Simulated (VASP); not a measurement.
# BeTe (P1) in VASP: a series of runs

The runs below take BeTe through single point, with PBE.

All numbers are computed with VASP 6.6.1; they aren't measurements. Logs are shortened: lines on timing, memory, paths and dates and some standing lists are left out, and cuts for length are marked.

**1. The cell of the first run**

The typed cell holds 16 atoms: a = 7.938 Å, b = 7.938 Å, c = 7.938 Å, α = 60.00°, β = 60.00°, γ = 60.00°.

**2. Single point, PBE**

INCAR

```
PREC = Accurate
ENCUT = 520
EDIFF = 1E-7
ISMEAR = -1
SIGMA = 0.1034
LREAL = Auto
LASPH = True
NELM = 100
ALGO = Normal
ISIF = 2
LWAVE = False
LCHARG = False
GGA = PE
NBANDS = 46
```

KPOINTS

```
Automatic mesh
0
Gamma
  2 2 2
  0.5 0.5 0.5
```

POSCAR

```
BeTe
1.0
    5.6129030972      0.0000000000     -5.6129030972
    0.0000000000      5.6129030972     -5.6129030972
    5.6129030972      5.6129030972      0.0000000000
Be Te
8 8
Direct
    0.5694301941      0.4656535940     -0.0108750319
    0.5436666992      0.4922831291      0.5163343193
    0.5074260059     -0.0353750985      0.0368244376
    0.4794394190      0.0289513282      0.5009568046
    0.0550416593      0.4866274106     -0.0306972162
   -0.0018123420      0.5205928999      0.4680616170
   -0.0094288996     -0.0202838884      0.0285090438
   -0.0069711697     -0.0206961528      0.5330860783
    0.1285078305      0.1064110657      0.1477586528
    0.0878245164      0.1587236559      0.6384696899
    0.1926384584      0.6018847897      0.1012367380
    0.1679213027      0.6400538078      0.6054859564
    0.6174692383      0.1136021750      0.1217539281
    0.6142616290      0.1177987556      0.6693835498
    0.6570786875      0.5836455651      0.1646126762
    0.6456186642      0.6563261357      0.6062116058
```

Potentials or basis: VASP PAW PBE potentials, release 64 (Be, Te).

Launch:

```console
> cat potpaw_PBE.64/Be/POTCAR potpaw_PBE.64/Te/POTCAR > POTCAR
> mpirun -np 1 vasp_std > vasp.out
```

OUTCAR:

```text
PREC = Accurate
   ENCUT = 520
   EDIFF = 1E-7
   ISMEAR = -1
   LREAL = Auto
   LASPH = True
   NELM = 100
   ISIF = 2
   GGA = PE

 ion  position               nearest neighbor table
   1  0.569  0.466  0.989-  13 2.34  11 2.44  15 2.50  16 2.52
   2  0.544  0.492  0.516-  15 2.29  16 2.33  12 2.45  14 2.46
   3  0.507  0.965  0.037-  13 2.24  14 2.39   9 2.46  15 2.48
   4  0.479  0.029  0.501-  16 2.43  13 2.48  10 2.54  14 2.56
   5  0.055  0.487  0.969-  12 2.37  11 2.50   9 2.50  15 2.62
   6  0.998  0.521  0.468-  16 2.30  10 2.37  11 2.43  12 2.77
   7  0.991  0.980  0.029-  13 2.43   9 2.49  11 2.51  10 2.55
   8  0.993  0.979  0.533-  12 2.24  14 2.46  10 2.49   9 2.50
   9  0.129  0.106  0.148-   3 2.46   7 2.49   8 2.50   5 2.50  12 3.68
  10  0.088  0.159  0.638-   6 2.37   8 2.49   4 2.54   7 2.55
  11  0.193  0.602  0.101-   6 2.43   1 2.44   5 2.50   7 2.51  13 3.64
  12  0.168  0.640  0.605-   8 2.24   5 2.37   2 2.45   6 2.77   9 3.68
  13  0.617  0.114  0.122-   3 2.24   1 2.34   7 2.43   4 2.48  14 3.59  11 3.64
  14  0.614  0.118  0.669-   3 2.39   2 2.46   8 2.46   4 2.56  13 3.59
  15  0.657  0.584  0.165-   2 2.29   3 2.48   1 2.50   5 2.62
  16  0.646  0.656  0.606-   6 2.30   2 2.33   4 2.43   1 2.52

  LATTYP: Found a face centered cubic cell.
 ALAT       =    11.2258061944

  Lattice vectors:

 A1 = (   5.6129030972,   0.0000000000,  -5.6129030972)
 A2 = (   0.0000000000,   5.6129030972,  -5.6129030972)
 A3 = (   5.6129030972,   5.6129030972,   0.0000000000)

Analysis of symmetry for initial positions (statically):
=====================================================================
 Subroutine PRICEL returns:
 Original cell was already a primitive cell.

 Routine SETGRP: Setting up the symmetry group for a
 face centered cubic supercell.

 Subroutine GETGRP returns: Found  1 space group operations
 (whereof  1 operations were pure point group operations)
 out of a pool of 48 trial point group operations.

The static configuration has the point symmetry C_1 .

Analysis of symmetry for dynamics (positions and initial velocities):
=====================================================================
 Subroutine PRICEL returns:
 Original cell was already a primitive cell.

 Routine SETGRP: Setting up the symmetry group for a
 face centered cubic supercell.

 Subroutine GETGRP returns: Found  1 space group operations
 (whereof  1 operations were pure point group operations)
 out of a pool of 48 trial point group operations.

The dynamic configuration has the point symmetry C_1 .

 Subroutine INISYM returns: Found  1 space group operations
 (whereof  1 operations are pure point group operations),
 and found     1 'primitive' translations

----------------------------------------------------------------------------------------

                                     Primitive cell

  volume of cell :     353.6654

  direct lattice vectors                    reciprocal lattice vectors
     5.612903097  0.000000000 -5.612903097     0.089080462 -0.089080462 -0.089080462
     0.000000000  5.612903097 -5.612903097    -0.089080462  0.089080462 -0.089080462
     5.612903097  5.612903097  0.000000000     0.089080462  0.089080462  0.089080462

  length of vectors
     7.937843684  7.937843684  7.937843684     0.154291886  0.154291886  0.154291886

  position of ions in fractional coordinates (direct lattice)
     0.569430194  0.465653594  0.989124968
     0.543666699  0.492283129  0.516334319
     0.507426006  0.964624902  0.036824438
     0.479439419  0.028951328  0.500956805
     0.055041659  0.486627411  0.969302784
     0.998187658  0.520592900  0.468061617
[... 8 lines left out ...]
     0.657078687  0.583645565  0.164612676
     0.645618664  0.656326136  0.606211606

  ion indices of the primitive-cell ions
   primitive index   ion index
                 1           1
                 2           2
                 3           3
                 4           4
                 5           5
                 6           6
[... 8 lines left out ...]
                15          15
                16          16

----------------------------------------------------------------------------------------

 KPOINTS: Automatic mesh

Automatic generation of k-mesh.
 Grid dimensions read from file:
 generate k-points for:    2    2    2

 Generating k-lattice:

  Cartesian coordinates                     Fractional coordinates (reciprocal lattice)
     0.044540231 -0.044540231 -0.044540231     0.500000000  0.000000000  0.000000000
    -0.044540231  0.044540231 -0.044540231     0.000000000  0.500000000  0.000000000
     0.044540231  0.044540231  0.044540231     0.000000000  0.000000000  0.500000000

  Length of vectors
     0.077145943  0.077145943  0.077145943

  Shift w.r.t. Gamma in fractional coordinates (k-lattice)
     0.500000000  0.500000000  0.500000000

 Subroutine IBZKPT returns following result:
 ===========================================

 Found     16 irreducible k-points:

 Following reciprocal coordinates:
            Coordinates               Weight
  0.250000  0.250000  0.250000      2.000000
  0.250000  0.000000  0.000000      2.000000
  0.000000  0.000000 -0.250000      2.000000
  0.000000  0.250000  0.000000      2.000000
 -0.250000  0.250000  0.250000      2.000000
  0.250000 -0.250000  0.250000      2.000000
[... 8 lines left out ...]
  0.000000  0.250000  0.500000      2.000000
  0.500000  0.250000  0.000000      2.000000
   k-points           NKPTS =     16   k-points in BZ     NKDIM =     16   number of bands    NBANDS=     46
   number of dos      NEDOS =    301   number of ions     NIONS =     16
   total plane-waves  NPLWV = 216000
   dimension x,y,z NGX =    60 NGY =   60 NGZ =   60
   dimension x,y,z NGXF=   120 NGYF=  120 NGZF=  120
   ions per type =               8   8
   NGX,Y,Z   is equivalent  to a cutoff of  12.57, 12.57, 12.57 a.u.
   NGXF,Y,Z  is equivalent  to a cutoff of  25.13, 25.13, 25.13 a.u.
 SYSTEM =  unknown system
   PREC   = accura    normal or accurate (medium, high low for compatibility)
   ISTART =      0    job   : 0-new  1-cont  2-samecut
   ICHARG =      2    charge: 1-file 2-atom 10-const
   ISPIN  =      1    spin polarized calculation?
   LNONCOLLINEAR =      F non collinear calculations
   LSORBIT =      F    spin-orbit coupling
   LASPH  =      T    aspherical Exc in radial PAW
   ENCUT  =  520.0 eV  38.22 Ry    6.18 a.u.  14.76 14.76 14.76*2*pi/ulx,y,z
   NELM   =    100;   NELMIN=  2; NELMDL= -5     # of ELM steps
   EDIFF  = 0.1E-06   stopping-criterion for ELM
   LREAL  =      T    real-space projection
   EDIFFG = 0.1E-05   stopping-criterion for IOM
   NSW    =      0    number of steps for IOM
   IBRION =     -1    ionic relax: 0-MD 1-quasi-New 2-CG
   NFREE  =      0    steps in history (QN), initial steepest desc. (CG)
   ISIF   =      2    stress and relaxation
   ISYM   =      2    0-nonsym 1-usesym 2-fastsym
   POTIM  = 0.5000    time-step for ionic-motion
   TEBEG  =    0.0;   TEEND  =   0.0 temperature during run
   PSTRESS=    0.0 pullay stress
   NELECT =      64.0000    total number of electrons
   NUPDOWN=      -1.0000    fix difference up-down
   EMIN   =  10.00;   EMAX   =-10.00  energy-range for DOS
   EFERMI =   0.00;   METHOD = LEGACY
   ISMEAR =    -1;   SIGMA  =   0.10  broadening in eV -4-tet -1-fermi 0-gaus
   EFERMI_NEDOS =   21; number of points for ismear=-14 and -15
   IALGO  =     38    algorithm
   IMIX   =      4    mixing-type and parameters
     AMIX     =   0.40;   BMIX     =  1.00
     AMIX_MAG =   1.60;   BMIX_MAG =  1.00
  volume/ion in A,a.u.               =      22.10       149.17
  Fermi-wavevector in a.u.,A,eV,Ry     =   0.925985  1.749858 11.666291  0.857448
  Thomas-Fermi vector in A             =   2.051898
   LORBIT       =      0    0 simple, 1 ext, 2 COOP (PROOUT), +10 PAW based schemes
   GGA     = PE    functional components
   LHFCALC =     F    Hartree Fock is set to
   AEXX    =    0.0000 exact exchange contribution
   IVDW    =     0    specifies the selected vdW correction
   LEPSILON=     F    determine dielectric tensor
   LRPA    =     F    only Hartree local field effects (RPA)
 non-spin polarized calculation
  energy-cutoff  :      520.00
  volume of cell :      353.67
 maximum number of plane-waves:      9516
   NGX = 29   NGY = 29   NGZ = 29

 number of electron      64.0000000 magnetization

 Free energy of the ion-electron system (eV)
  ---------------------------------------------------
  ext. energy  EPLUGINS =         0.00000000
  ---------------------------------------------------
  free energy    TOTEN  =       -59.10879923 eV

  energy without entropy =      -59.10874803  energy(sigma->0) =      -59.10877363

 E-fermi :   6.2212     XC(G=0):  -9.1197

 val. band max:        5.1944854865   @ k =   0.2500   0.0000   0.0000
 cond. band min:       7.2821903160   @ k =   0.2500   0.0000   0.0000
 fundamental gap:      2.0877048295
 Fermi energy:         6.2211645146

 k-point     1 :       0.2500    0.2500    0.2500
  band No.  band energies     occupation
      1      -7.0954      2.00000
      2      -6.1393      2.00000
      3      -5.9961      2.00000
      4      -5.6948      2.00000
      5      -5.5679      2.00000
      6      -5.3709      2.00000
[... 36 lines left out ...]
     43       8.8994      0.00000
     44       9.1908      0.00000

 k-point     2 :       0.2500    0.0000    0.0000
  band No.  band energies     occupation
      1      -7.0990      2.00000
      2      -6.1088      2.00000
      3      -5.9666      2.00000
      4      -5.7355      2.00000
      5      -5.6208      2.00000
      6      -5.3628      2.00000
[... 36 lines left out ...]
     43       8.9534      0.00000
     44       9.1632      0.00000

 k-point     3 :       0.0000    0.0000   -0.2500
  band No.  band energies     occupation
      1      -7.0868      2.00000
      2      -6.2166      2.00000
      3      -5.8890      2.00000
      4      -5.7103      2.00000
      5      -5.6108      2.00000
      6      -5.3890      2.00000
[... 600 lines left out ...]
     43       9.6595      0.00000
     44       9.7193      0.00000

 k-point    16 :       0.5000    0.2500    0.0000
  band No.  band energies     occupation
      1      -6.8005      2.00000
      2      -6.2535      2.00000
      3      -6.1734      2.00000
      4      -5.8193      2.00000
      5      -5.6903      2.00000
      6      -5.4423      2.00000
[... 36 lines left out ...]
     43       9.6424      0.00000
     44       9.8134      0.00000
 [bands above 44 left out]

------------------------ aborting loop because EDIFF is reached ----------------------------------------

  FORCE on cell =-STRESS in cart. coord.  units (eV):
  Direction    XX          YY          ZZ          XY          YZ          ZX
  --------------------------------------------------------------------------------------
  -------------------------------------------------------------------------------------
  Total        4.6232251      5.6091118      4.3383746     -0.2154191     -1.0658579      0.7218063
  in kB       20.9441623     25.4104322     19.6537307     -0.9758931     -4.8285557      3.2699314
  external PRESSURE =      22.0027751 kB  Pullay stress =       0.0000000 kB

 VOLUME and BASIS-vectors are now :
 -----------------------------------------------------------------------------
  energy-cutoff  :      520.00
  volume of cell :      353.67
      direct lattice vectors                 reciprocal lattice vectors
     5.612903097  0.000000000 -5.612903097     0.089080462 -0.089080462 -0.089080462
     0.000000000  5.612903097 -5.612903097    -0.089080462  0.089080462 -0.089080462
     5.612903097  5.612903097  0.000000000     0.089080462  0.089080462  0.089080462

 POSITION                                       TOTAL-FORCE (eV/Angst)
 -----------------------------------------------------------------------------------
      8.74802      8.16553     -5.80983        -0.546796      0.751205     -0.421789
      5.94968      5.66127     -5.81469        -0.033541      0.152955      0.945817
      3.05482      5.62104     -8.26248        -0.725242     -0.645745      1.056520
      5.50287      2.97432     -2.85355         0.022227      0.483597      0.022251
      5.74955      8.17200     -3.04034         0.410592      0.687185      0.598606
      8.22992      5.54922     -8.52477         0.910731     -0.176110     -0.991210
[... 8 lines left out ...]
      4.61207      4.19990     -6.96407        -0.934977     -1.334022     -1.298568
      7.02640      7.08650     -7.30769         0.504412      0.806307      0.396084
 -----------------------------------------------------------------------------------
    total drift:                                0.009632      0.002472      0.001780

  FREE ENERGIE OF THE ION-ELECTRON SYSTEM (eV)
  ---------------------------------------------------
  free  energy   TOTEN  =       -59.1087992251 eV

  energy  without entropy=      -59.1087480272  energy(sigma->0) =      -59.10877363
```

It took 5 min on 1 thread of AMD EPYC 9R45 (Zen 5), shared host; peak memory 0.53 GiB.

What came out:

* Free energy: -59.1088 eV
* Pressure: 2.2 GPa
* Largest force: 2.112 eV/Å
* Band gap on the k mesh: 2.09 eV

Forces on the atoms (eV/Å):
```
Be  -0.547  0.751 -0.422
Be  -0.034  0.153  0.946
Be  -0.725 -0.646  1.057
Be   0.022  0.484  0.022
Be   0.411  0.687  0.599
Be   0.911 -0.176 -0.991
Be   0.151 -0.373 -0.669
Be  -0.871  0.949 -1.061
Te  -0.320 -0.085  0.040
Te   1.039 -0.873  0.039
Te  -0.945  0.709  0.512
Te   0.210 -0.979  1.557
Te   1.799  0.909 -0.631
Te  -0.670 -0.982 -0.094
Te  -0.935 -1.334 -1.299
Te   0.504  0.806  0.396
```

Levels at points of the mesh, in eV from the valence-band top:
```tsv
k point	band 28	band 29	band 30	band 31	band 32	band 33	band 34	band 35	band 36	band 37
(0.25, 0.25, 0.25)	-1.06	-1.02	-0.95	-0.29	-0.13	2.11	2.17	2.41	2.91	3.04
```

Caveat: the atoms stand as in a frame of molecular dynamics; spin-orbit coupling is left out, which moves the levels of the heavy elements; a shifted mesh leaves out Γ, where band edges can lie; forces of over 1 eV/Å act on the atoms, so gaps and moduli don't describe the material at rest.

**3. Single point, PBE**

INCAR

```
SYSTEM = BeTe
PREC     = Accurate       ! precision mode
ENCUT    = 520            ! plane-wave cutoff, eV
EDIFF    = 1E-6           ! SCF threshold, eV
ISMEAR   = -1             ! smearing method
SIGMA    = 0.1034         ! smearing width, eV
LREAL    = Auto         
LASPH    = .True.         ! aspherical terms in the spheres
NELM     = 100            ! most SCF steps
ALGO     = Normal         ! electronic algorithm
ISIF     = 2              ! what is computed and relaxed
LWAVE    = .False.        ! write WAVECAR
LCHARG   = .True.         ! write CHGCAR
GGA      = PE             ! functional
LELF     = .True.         ! ELF
LVHAR    = .True.       
NBANDS   = 46             ! bands
```

KPOINTS is that of step 2.

POSCAR

```
BeTe
1.0
    5.6129030972      0.0000000000     -5.6129030972
    0.0000000000      5.6129030972     -5.6129030972
    5.6129030972      5.6129030972      0.0000000000
Be Te
8 8
Direct
    0.5505843316      0.5153170204     -0.0074962099
    0.5439326935      0.4813216001      0.5457356820
    0.4990539568     -0.0430630096      0.0838173209
    0.5064669656      0.0380309434      0.4699838843
    0.0533638288      0.4905101607      0.0035473622
    0.0402466417      0.5137108997      0.5248293885
    0.0172098998     -0.0197087849      0.0076296525
    0.0080360375      0.0059875432      0.5190849458
    0.1306528881      0.1101013129      0.1419032159
    0.1052465168      0.1446022648      0.6384137474
    0.1713097453      0.6198601579      0.1215160832
    0.1613009319      0.6312067817      0.6420804774
    0.6410419773      0.1534965926      0.1114160514
    0.6089851260      0.1210942873      0.6539014546
    0.6897973175      0.5753089701      0.1485453224
    0.6642684606      0.6561215179      0.6037388213
```

Potentials or basis: VASP PAW PBE potentials, release 64 (Be, Te).

Launch:

```console
> cat potpaw_PBE.64/Be/POTCAR potpaw_PBE.64/Te/POTCAR > POTCAR
> mpirun -np 1 vasp_std > vasp.out
```

Wall time 4.3 min (1 thread of AMD EPYC 9R45 (Zen 5), shared host); peak memory 0.52 GiB.

It converged, with:

```yaml
Free_energy: -59.3567 eV
Pressure: 2.1 GPa
Largest_force: 1.813 eV/Å
Band_gap_on_the_k_mesh: 1.82 eV (least direct gap 1.85 eV)
```

Forces on the atoms (eV/Å):
```
Be  -0.919 -0.116 -0.014
Be  -0.796 -0.654  0.214
Be  -0.625 -0.820 -0.585
Be   0.521  0.723  0.706
Be   0.267 -0.141  0.499
Be  -1.046 -0.846  0.442
Be  -0.186  0.433 -0.339
Be  -0.943 -0.098  0.731
Te   0.658  0.090 -0.359
Te   0.904 -0.296 -1.187
Te   0.770  0.478  0.181
Te   0.078 -0.095 -0.605
Te   0.251 -0.900  0.779
Te   1.076 -0.085 -0.224
Te  -0.525  1.714 -0.274
Te   0.517  0.613  0.035
```

Stress tensor (GPa, compression positive):
```
 1.82  0.68 -0.27
 0.68  2.40 -0.98
-0.27 -0.98  2.07
```

Levels at points of the mesh, in eV from the valence-band top:
```
           k point  band 30  band 31  band 32  band 33  band 34  band 35
(0.25, 0.25, 0.25)    -0.80    -0.26    -0.05     1.92     2.27     2.41
```

Caveat: the atoms stand as in a frame of molecular dynamics; spin-orbit coupling is left out, which moves the levels of the heavy elements; a shifted mesh leaves out Γ, where band edges can lie; forces of over 1 eV/Å act on the atoms, so gaps and moduli don't describe the material at rest. A k mesh can miss the band edges.
